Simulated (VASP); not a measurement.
# LiTlF2: structure and properties in VASP

Aim: relax LiTlF2, then compute properties on the relaxed cell. The steps: rough relaxation of the start cell, full relaxation (PBE), single point with fields (PBE), band structure (PBE), total and projected DOS (PBE), band structure (PBE + SOC) and optical spectrum (PBE). The cell is invented: other elements were put on sites of a known structure type. It may not be a known or stable phase.

Main program and level: VASP 6.6.1; PBE; plane waves and PAW (Li_sv, Tl_d, F), in the first sound run; inputs show where later runs differ.

## Step 1: The starting structure

Before any relaxation, the start is as follows. It takes space group R-3m (No. 166, trigonal). The conventional cell has a = 3.369 Å, b = 3.369 Å, c = 17.259 Å, α = 90.00°, β = 90.00°, γ = 120.00°. Nearest to Li lie 6 F at 2.64 Å. Nearest to Tl lie 6 F at 2.23 Å. F has 3 Tl at 2.23 Å nearest. Farther neighbours and most contacts between anions are not listed.

As a file:

```
Li Tl F
1.0
     1.68430    0.97243    5.75315
    -1.68430    0.97243    5.75315
     0.00000   -1.94486    5.75315
Li Tl F
1 1 2
Direct
  0.00000 0.00000 0.00000
  0.50000 0.50000 0.50000
  0.23000 0.23000 0.23000
  0.77000 0.77000 0.77000
```

## Step 2: Rough relaxation of the start cell

The start is only an estimate, so a cheap relaxation brings it near a minimum before any careful run. PBE, the usual starting point, adds the gradient of the density.

The input, INCAR:

```
SYSTEM = LiTlF2
PREC = Normal
ENCUT = 650
EDIFF = 1E-05
NELM = 60
ISMEAR = -1
SIGMA = 0.05
LREAL = .FALSE.
ALGO = Fast
GGA = PE
NBANDS = 21
LORBIT = 11
LWAVE = .FALSE.
LCHARG = .FALSE.
KPAR = 2
IBRION = 2
NSW = 40
ISIF = 3
EDIFFG = -0.04
```

The input, POSCAR:

```
LiTlF2
1.0
    1.6842998700      0.9724309800      5.7531536200
   -1.6842998700      0.9724309800      5.7531536200
    0.0000000000     -1.9448619700      5.7531536200
Li Tl F
1 1 2
Direct
    0.0000000000      0.0000000000      0.0000000000
    0.5000000000      0.5000000000      0.5000000000
    0.2300000000      0.2300000000      0.2300000000
    0.7700000000      0.7700000000      0.7700000000
```

The input, KPOINTS:

```
Automatic mesh
0
Gamma
6 6 6
0 0 0
```

Potentials, in the order of the species: Li_sv, Tl_d and F (PBE family, release 64).

Started as:

```console
$ mpirun -np 2 vasp_std
```

Then come: full relaxation (PBE); single point with fields (PBE); band structure (PBE); total and projected DOS (PBE); band structure (PBE + SOC); optical spectrum (PBE).

Before running: what should come out for the relaxed volume and band gap?

With PBE, LiTlF2 relaxes to 14.61 Å³/atom in space group R-3m (held by the symmetry of the run) and has an indirect gap of 1.77 eV. Band structure (PBE): The path shows an indirect gap of 1.77 eV (valence top between L and B1, conduction bottom at F). The least direct gap is 2.30 eV. Band structure (PBE + SOC): On this path the gap is indirect, 1.66 eV, with the valence top between L and B1 and the conduction bottom at F. The least direct gap is 2.20 eV.

- relaxed volume: 14.61 Å³/atom
- band gap: 1.77 eV, indirect (least direct gap of that run 2.29 eV)
- gap among the points of the DOS mesh alone, an upper bound: 1.78 eV
- band gap (PBE + SOC): 1.66 eV, indirect (least direct gap of that run 2.19 eV)
- ε1 at zero frequency, no local fields, mean: 5.30

LASPH was switched on together with spin-orbit coupling, so shifts put down to the coupling hold both changes. Semilocal functionals usually underestimate gaps. No search among competing phases was made. All values are for a static lattice at zero temperature.

Measured cost of this study's runs, whether or not they are used above (VASP, LiTlF2, 4 atoms, cutoff 650 eV), all on 2 MPI ranks of AMD EPYC 7R43 (Zen 3), shared host:

| run | level | k-mesh | wall time |
| --- | --- | --- | --- |
| cell relaxation | PBE | 6×6×6 | 9.2 min |
| cell relaxation | PBE | 8×8×8 | 5 min |
| SCF | PBE | 8×8×8 | 3.3 min |
| SCF and bands | PBE | 8×8×8 | 9 min |
| SCF and DOS | PBE | 12×12×12 | 11 min |
| SCF and bands | PBE, spin-orbit | 6×6×6 | 24 min |
| SCF and optical response | PBE | 12×12×12 | 19 min |

[Lines on the potential files, build, host, timing and source positions are cut from VASP's logs without a mark.]

[Logs are printed without paths, hosts, clocks, repeated set-up lines and the standing remarks that a program may print on its own settings, such as how far it seeks lower states.]

[Hosts, paths, dates, database ids (printed as entryN), source tags and the programs' standing remarks are cut or masked in the printed files.]

[A measured line is paired with the nearest computed mode of its activity, which favours agreement.]

[In band tables of VASP the shares of atoms and orbitals are scaled to a sum of 1 inside the atoms' spheres.]
